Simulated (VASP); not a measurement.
A run of VASP 6.6.1 is set up as follows.

The input INCAR:

```
PREC = Accurate ; ENCUT = 600
EDIFF = 1E-6 ; ISMEAR = -1
SIGMA = 0.05 ; LREAL = F
LASPH = T ; NELM = 60
ALGO = Fast ; ISIF = 3
LWAVE = F ; LCHARG = F
GGA = PS ; IVDW = 13
IBRION = 2 ; NSW = 40
EDIFFG = -0.01
```

Contents of KPOINTS:

```
regular mesh
0
Gamma
  7 7 7
```

File POSCAR:

```
ScF3
1.0
    4.0124500000      0.0000000000      0.0000000000
    0.0000000000      4.0124500000      0.0000000000
    0.0000000000      0.0000000000      4.0124500000
Sc F
1 3
Direct
    0.0000000000      0.0000000000      0.0000000000
    0.0000000000      0.0000000000      0.5000000000
    0.0000000000      0.5000000000      0.0000000000
    0.5000000000      0.0000000000      0.0000000000
```

Potentials or basis: VASP PAW PBE potentials, release 64 (Sc_sv, F).

Run with:

```console
$ cat potpaw_PBE.64/Sc_sv/POTCAR potpaw_PBE.64/F/POTCAR > POTCAR
$ mpirun -np 1 vasp_std > vasp.out
```

(1) What does it give for the space group after relaxing (to 0.05 Å)?

(2) Predict the relaxed volume.

Answers

(1) Pm-3m (No. 221).

(2) 16.22 Å³/atom.

Caveat: the PAW data sets were made with another functional, which shifts forces and pressure a little.

Timing: the PBEsol+D4 cell relaxation behind this (4 atoms in its input) took 46 s of wall time on one MPI rank of Intel Xeon Platinum 8488C (Sapphire Rapids). The host was shared, so the time is rough.
